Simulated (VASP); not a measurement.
# LuAs (Fm-3m) in VASP: single point with PBE

Aim: the single point of LuAs with PBE.

Program: VASP 6.6.1. These are calculated values, not measurements. Logs are shortened: lines on timing, memory, paths and dates and some standing lists are left out, and cuts for length are marked.

## 1. The crystal as given

Symmetry: Fm-3m, No. 225, cubic system. Conventional cell: a = 5.676 Å, b = 5.676 Å, c = 5.676 Å, α = 90.00°, β = 90.00°, γ = 90.00°. Lu (site symmetry m-3m) has 6 As at 2.84 Å as nearest neighbours. As (site symmetry m-3m) has 6 Lu at 2.84 Å as nearest neighbours.

The cell is a database's computed one.

## 2. Single point, PBE

Input file INCAR:

```
SYSTEM = LuAs
ALGO = Normal
EDIFF = 1E-6
ENCUT = 520
GGA = PE
ISIF = 2
ISMEAR = 0
LASPH = .TRUE.
LCHARG = .FALSE.
LREAL = .FALSE.
LWAVE = .FALSE.
NBANDS = 22
NELM = 100
PREC = Accurate
SIGMA = 0.1
```

Input file KPOINTS:

```
k-points
0
G
  6 6 6
  0 0 0
```

Input file POSCAR:

```
LuAs
1.0
    0.0000000000      2.8381910000      2.8381910000
    2.8381910000      0.0000000000      2.8381910000
    2.8381910000      2.8381910000      0.0000000000
Lu As
1 1
Direct
    0.5000000000      0.5000000000      0.5000000000
    0.0000000000      0.0000000000      0.0000000000
```

Potentials or basis: VASP PAW PBE potentials, release 64 (Lu, As).

Command:

```
$ cat potpaw_PBE.64/Lu/POTCAR potpaw_PBE.64/As/POTCAR > POTCAR
$ mpirun -np 1 vasp_std > vasp.out
```

OUTCAR:

```text
SYSTEM = LuAs
   EDIFF = 1E-6
   ENCUT = 520
   GGA = PE
   ISIF = 2
   ISMEAR = 0
   LASPH = .TRUE.
   LREAL = .FALSE.
   NELM = 100
   PREC = Accurate

 ion  position               nearest neighbor table
   1  0.500  0.500  0.500-   2 2.84   2 2.84   2 2.84   2 2.84   2 2.84   2 2.84
   2  0.000  0.000  0.000-   1 2.84   1 2.84   1 2.84   1 2.84   1 2.84   1 2.84

  LATTYP: Found a face centered cubic cell.
 ALAT       =     5.6763820000

  Lattice vectors:

 A1 = (   0.0000000000,   2.8381910000,   2.8381910000)
 A2 = (   2.8381910000,   0.0000000000,   2.8381910000)
 A3 = (   2.8381910000,   2.8381910000,   0.0000000000)

Analysis of symmetry for initial positions (statically):
=====================================================================
 Subroutine PRICEL returns:
 Original cell was already a primitive cell.

 Routine SETGRP: Setting up the symmetry group for a
 face centered cubic supercell.

 Subroutine GETGRP returns: Found 48 space group operations
 (whereof 48 operations were pure point group operations)
 out of a pool of 48 trial point group operations.

The static configuration has the point symmetry O_h .

Analysis of symmetry for dynamics (positions and initial velocities):
=====================================================================
 Subroutine PRICEL returns:
 Original cell was already a primitive cell.

 Routine SETGRP: Setting up the symmetry group for a
 face centered cubic supercell.

 Subroutine GETGRP returns: Found 48 space group operations
 (whereof 48 operations were pure point group operations)
 out of a pool of 48 trial point group operations.

The dynamic configuration has the point symmetry O_h .

 Subroutine INISYM returns: Found 48 space group operations
 (whereof 48 operations are pure point group operations),
 and found     1 'primitive' translations

----------------------------------------------------------------------------------------

                                     Primitive cell

  volume of cell :      45.7251

  direct lattice vectors                    reciprocal lattice vectors
     0.000000000  2.838191000  2.838191000    -0.176168552  0.176168552  0.176168552
     2.838191000  0.000000000  2.838191000     0.176168552 -0.176168552  0.176168552
     2.838191000  2.838191000  0.000000000     0.176168552  0.176168552 -0.176168552

  length of vectors
     4.013808205  4.013808205  4.013808205     0.305132884  0.305132884  0.305132884

  position of ions in fractional coordinates (direct lattice)
     0.500000000  0.500000000  0.500000000
     0.000000000  0.000000000  0.000000000

  ion indices of the primitive-cell ions
   primitive index   ion index
                 1           1
                 2           2

----------------------------------------------------------------------------------------

 KPOINTS: k-points

Automatic generation of k-mesh.
 Grid dimensions read from file:
 generate k-points for:    6    6    6

 Generating k-lattice:

  Cartesian coordinates                     Fractional coordinates (reciprocal lattice)
    -0.029361425  0.029361425  0.029361425     0.166666667  0.000000000  0.000000000
     0.029361425 -0.029361425  0.029361425     0.000000000  0.166666667  0.000000000
     0.029361425  0.029361425 -0.029361425     0.000000000  0.000000000  0.166666667

  Length of vectors
     0.050855481  0.050855481  0.050855481

  Shift w.r.t. Gamma in fractional coordinates (k-lattice)
     0.000000000  0.000000000  0.000000000

 Subroutine IBZKPT returns following result:
 ===========================================

 Found     16 irreducible k-points:

 Following reciprocal coordinates:
            Coordinates               Weight
  0.000000  0.000000  0.000000      1.000000
  0.166667  0.000000  0.000000      8.000000
  0.333333  0.000000  0.000000      8.000000
  0.500000  0.000000  0.000000      4.000000
  0.166667  0.166667  0.000000      6.000000
  0.333333  0.166667  0.000000     24.000000
[... 8 lines left out ...]
 -0.333333  0.333333  0.166667     24.000000
 -0.333333  0.500000  0.166667     12.000000
   k-points           NKPTS =     16   k-points in BZ     NKDIM =     16   number of bands    NBANDS=     22
   number of dos      NEDOS =    301   number of ions     NIONS =      2
   total plane-waves  NPLWV =  27000
   dimension x,y,z NGX =    30 NGY =   30 NGZ =   30
   dimension x,y,z NGXF=    60 NGYF=   60 NGZF=   60
   ions per type =               1   1
   NGX,Y,Z   is equivalent  to a cutoff of  12.43, 12.43, 12.43 a.u.
   NGXF,Y,Z  is equivalent  to a cutoff of  24.85, 24.85, 24.85 a.u.
 SYSTEM =  LuAs
   PREC   = accura    normal or accurate (medium, high low for compatibility)
   ISTART =      0    job   : 0-new  1-cont  2-samecut
   ICHARG =      2    charge: 1-file 2-atom 10-const
   ISPIN  =      1    spin polarized calculation?
   LNONCOLLINEAR =      F non collinear calculations
   LSORBIT =      F    spin-orbit coupling
   LASPH  =      T    aspherical Exc in radial PAW
   ENCUT  =  520.0 eV  38.22 Ry    6.18 a.u.   7.46  7.46  7.46*2*pi/ulx,y,z
   NELM   =    100;   NELMIN=  2; NELMDL= -5     # of ELM steps
   EDIFF  = 0.1E-05   stopping-criterion for ELM
   LREAL  =      F    real-space projection
   EDIFFG = 0.1E-04   stopping-criterion for IOM
   NSW    =      0    number of steps for IOM
   IBRION =     -1    ionic relax: 0-MD 1-quasi-New 2-CG
   NFREE  =      0    steps in history (QN), initial steepest desc. (CG)
   ISIF   =      2    stress and relaxation
   ISYM   =      2    0-nonsym 1-usesym 2-fastsym
   POTIM  = 0.5000    time-step for ionic-motion
   TEBEG  =    0.0;   TEEND  =   0.0 temperature during run
   PSTRESS=    0.0 pullay stress
   NELECT =      30.0000    total number of electrons
   NUPDOWN=      -1.0000    fix difference up-down
   EMIN   =  10.00;   EMAX   =-10.00  energy-range for DOS
   EFERMI =   0.00;   METHOD = LEGACY
   ISMEAR =     0;   SIGMA  =   0.10  broadening in eV -4-tet -1-fermi 0-gaus
   EFERMI_NEDOS =   21; number of points for ismear=-14 and -15
   IALGO  =     38    algorithm
   IMIX   =      4    mixing-type and parameters
     AMIX     =   0.40;   BMIX     =  1.00
     AMIX_MAG =   1.60;   BMIX_MAG =  1.00
  volume/ion in A,a.u.               =      22.86       154.28
  Fermi-wavevector in a.u.,A,eV,Ry     =   1.422537  2.688206 27.532914  2.023612
  Thomas-Fermi vector in A             =   2.543230
   LORBIT       =      0    0 simple, 1 ext, 2 COOP (PROOUT), +10 PAW based schemes
   GGA     = PE    functional components
   LHFCALC =     F    Hartree Fock is set to
   AEXX    =    0.0000 exact exchange contribution
   IVDW    =     0    specifies the selected vdW correction
   LEPSILON=     F    determine dielectric tensor
   LRPA    =     F    only Hartree local field effects (RPA)
 non-spin polarized calculation
 Gauss-broadening in eV      SIGMA  =   0.10
  energy-cutoff  :      520.00
  volume of cell :       45.73
 maximum number of plane-waves:      1247
 NGX is ok and might be reduce to    30
   NGX = 15   NGY = 15   NGZ = 15

 number of electron      30.0000006 magnetization

 Free energy of the ion-electron system (eV)
  ---------------------------------------------------
  ext. energy  EPLUGINS =         0.00000000
  ---------------------------------------------------
  free energy    TOTEN  =       -12.04295239 eV

  energy without entropy =      -12.04127162  energy(sigma->0) =      -12.04211200

 E-fermi :   3.5135     XC(G=0): -10.7795

 val. band max:        3.4024488804   @ k =   0.1667   0.1667   0.0000
 cond. band min:       3.5979770563   @ k =   0.3333   0.3333   0.0000
 fundamental gap:      0.1955281758
 Fermi energy:         3.5135328663

 k-point     1 :       0.0000    0.0000    0.0000
  band No.  band energies     occupation
      1     -52.3660      2.00000
      2     -23.0041      2.00000
      3     -23.0041      2.00000
      4     -23.0041      2.00000
      5      -7.8335      2.00000
      6      -1.1378      2.00000
[... 14 lines left out ...]
     21       7.1343      0.00000
     22      11.8137      0.00000

 k-point     2 :       0.1667    0.0000    0.0000
  band No.  band energies     occupation
      1     -52.3651      2.00000
      2     -23.0389      2.00000
      3     -23.0070      2.00000
      4     -23.0070      2.00000
      5      -7.4957      2.00000
      6      -1.1475      2.00000
[... 14 lines left out ...]
     21       9.0824      0.00000
     22      12.8121      0.00000

 k-point     3 :       0.3333    0.0000    0.0000
  band No.  band energies     occupation
      1     -52.3633      2.00000
      2     -23.1074      2.00000
      3     -23.0128      2.00000
      4     -23.0128      2.00000
      5      -6.6697      2.00000
      6      -1.1765      2.00000
[... 14 lines left out ...]
     21      10.2925      0.00000
     22      13.3475      0.00000

 k-point     4 :       0.5000    0.0000    0.0000
  band No.  band energies     occupation
      1     -52.3624      2.00000
      2     -23.1410      2.00000
      3     -23.0157      2.00000
      4     -23.0157      2.00000
      5      -6.1133      2.00000
      6      -1.3432      2.00000
[... 14 lines left out ...]
     21      11.0289      0.00000
     22      12.6562      0.00000

 k-point     5 :       0.1667    0.1667    0.0000
  band No.  band energies     occupation
      1     -52.3648      2.00000
      2     -23.0348      2.00000
      3     -23.0156      2.00000
      4     -23.0156      2.00000
      5      -7.4141      2.00000
      6      -1.1331      2.00000
[... 217 lines left out ...]
 k-point    14 :       0.5000    0.3333    0.1667
  band No.  band energies     occupation
      1     -52.3621      2.00000
      2     -23.1003      2.00000
      3     -23.0543      2.00000
      4     -23.0288      2.00000
      5      -6.4313      2.00000
      6      -1.1237      2.00000
[... 14 lines left out ...]
     21      10.7442      0.00000
     22      12.8570      0.00000

 k-point    15 :      -0.3333    0.3333    0.1667
  band No.  band energies     occupation
      1     -52.3615      2.00000
      2     -23.1050      2.00000
      3     -23.0672      2.00000
      4     -23.0367      2.00000
      5      -6.2135      2.00000
      6      -1.1227      2.00000
[... 14 lines left out ...]
     21      11.3998      0.00000
     22      13.4195      0.00000

 k-point    16 :      -0.3333    0.5000    0.1667
  band No.  band energies     occupation
      1     -52.3611      2.00000
      2     -23.1011      2.00000
      3     -23.0673      2.00000
      4     -23.0521      2.00000
      5      -6.3149      2.00000
      6      -1.1182      2.00000
[... 14 lines left out ...]
     21      10.8793      0.00000
     22      13.8190      0.00000

------------------------ aborting loop because EDIFF is reached ----------------------------------------

  FORCE on cell =-STRESS in cart. coord.  units (eV):
  Direction    XX          YY          ZZ          XY          YZ          ZX
  --------------------------------------------------------------------------------------
  -------------------------------------------------------------------------------------
  Total        0.4107264      0.4107264      0.4107264      0.0000000      0.0000000      0.0000000
  in kB       14.3915755     14.3915755     14.3915755      0.0000000      0.0000000      0.0000000
  external PRESSURE =      14.3915755 kB  Pullay stress =       0.0000000 kB

 VOLUME and BASIS-vectors are now :
 -----------------------------------------------------------------------------
  energy-cutoff  :      520.00
  volume of cell :       45.73
      direct lattice vectors                 reciprocal lattice vectors
     0.000000000  2.838191000  2.838191000    -0.176168552  0.176168552  0.176168552
     2.838191000  0.000000000  2.838191000     0.176168552 -0.176168552  0.176168552
     2.838191000  2.838191000  0.000000000     0.176168552  0.176168552 -0.176168552

 POSITION                                       TOTAL-FORCE (eV/Angst)
 -----------------------------------------------------------------------------------
      2.83819      2.83819      2.83819         0.000000      0.000000      0.000000
      0.00000      0.00000      0.00000        -0.000000      0.000000      0.000000
 -----------------------------------------------------------------------------------
    total drift:                                0.000000     -0.000000      0.000000

  FREE ENERGIE OF THE ION-ELECTRON SYSTEM (eV)
  ---------------------------------------------------
  free  energy   TOTEN  =       -12.0429523853 eV

  energy  without entropy=      -12.0412716230  energy(sigma->0) =      -12.04211200
```

Run time: 18 s. Hardware: 1 thread of Intel Xeon Platinum 8488C (Sapphire Rapids), shared host; peak memory 0.18 GiB.

Results:

```
Free energy            : -12.0430 eV
Pressure               : 1.4 GPa
Band gap on the k mesh : none (metal or under the smearing width)
```

Levels at points of the mesh, in eV from the Fermi level:
```csv
k point,band 13,band 14,band 15,band 16,band 17,band 18
"(0.00, 0.00, 0.00)",0.86,0.86,0.86,1.74,1.74,1.74
"(0.50, 0.00, 0.00)",-4.56,-1.89,-1.89,3.97,4.40,4.40
"(0.50, 0.50, 0.00)",-3.07,-0.64,-0.64,-0.30,3.11,3.81
```

The run has no spin-orbit coupling, so splittings on Lu are missing.
